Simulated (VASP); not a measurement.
## Ir2Pb2O7: electronic free energy of the static lattice less the lowest against volume, fitted and tested on a withheld row

System: Ir2Pb2O7, 4 Ir, 4 Pb and 14 O in the cell, space group Fd-3m. From the study “Ir2Pb2O7: structure and properties in VASP”.

Method: r2SCAN; plane waves and PAW (Ir, Pb_d, O) (VASP 6.6.1). Settings shared by all rows: PAW datasets (Ir, Pb_d, O), PAW release PBE 64, 4×4×4 k-mesh, ENCUT 520 eV, ISMEAR 0, SIGMA 0.05 eV. Spin-orbit coupling is left out, and with elements this heavy it would split and shift bands near the edges, and it can change the kind of a small gap. No search among competing phases was made, and a listed structure need not be the one stable at ambient conditions. All values are for a static lattice at zero temperature.

Each row is one run; the cell is scaled evenly and the fractional positions agree within 0.0002.

The table, with one value held back:

```csv
volume (Å³/atom),electronic free energy of the static lattice less the lowest (meV/atom)
11.673,?
11.921,14.90
12.169,3.77
12.418,0.00
12.666,2.95
12.914,11.51
13.163,25.25
```

Q: What electronic free energy of the static lattice less the lowest should the row at volume = 11.673 Å³/atom hold? Fit a suitable law to the other rows.

**Law.** Energy against volume follows the Birch–Murnaghan form, which is a polynomial in the Eulerian strain: third order, a cubic in t = (V/12.418)^(−2/3) − 1. In symbols, E = c0 + c1 t + c2 t² + c3 t³, with electronic free energy of the static lattice less the lowest in meV/atom.

**Fit.** Least squares on 6 rows gives c0 = 0.04247, c1 = 19.6359, c2 = 18410 and c3 = 13878.2.

```csv
volume (Å³/atom),t,computed,fit,computed − fit
11.921,0.027604,14.90,14.905,-0.005
12.169,0.013595,3.77,3.747,0.023
12.418,0,0.00,0.042,-0.042
12.666,-0.013096,2.95,2.912,0.038
12.914,-0.025772,11.51,11.527,-0.017
13.163,-0.038097,25.25,25.247,0.003
```

The slope vanishes at t = -5.34e-4, so the minimum lies at V = 12.418 × (1 + t)^(−3/2) = 12.43 Å³/atom. There B = V d²E/dV² = (4/9)(1 + t)² (d²E/dt²) / V = 210 GPa.

**Prediction.** At volume = 11.673 Å³/atom, t = 0.042108, so the law predicts 34.548 meV/atom. The computed value is 34.31 meV/atom, 0.238 below the prediction. The row lies beyond the fitted rows, so this is an extrapolation. The miss is 9.1 times the rms residual of the fit, 0.026.

Measured cost of this study's runs, whether or not they are used above (VASP, SCF, r2SCAN, Ir2Pb2O7, 22 atoms, k-mesh 4×4×4, cutoff 520 eV): 7 runs, 2.7 to 3.6 min each, on 8 MPI ranks of Intel Xeon Platinum 8488C (Sapphire Rapids), shared host.

[Lines on the potential files, build, host, timing and source positions are cut from VASP's logs without a mark.]

[Logs are printed without paths, hosts, clocks, repeated set-up lines and the standing remarks that a program may print on its own settings, such as how far it seeks lower states.]

[Hosts, paths, dates, database ids (printed as entryN), source tags and the programs' standing remarks are cut or masked in the printed files.]

[A measured line is paired with the nearest computed mode of its activity, which favours agreement.]

[In band tables of VASP the shares of atoms and orbitals are scaled to a sum of 1 inside the atoms' spheres.]
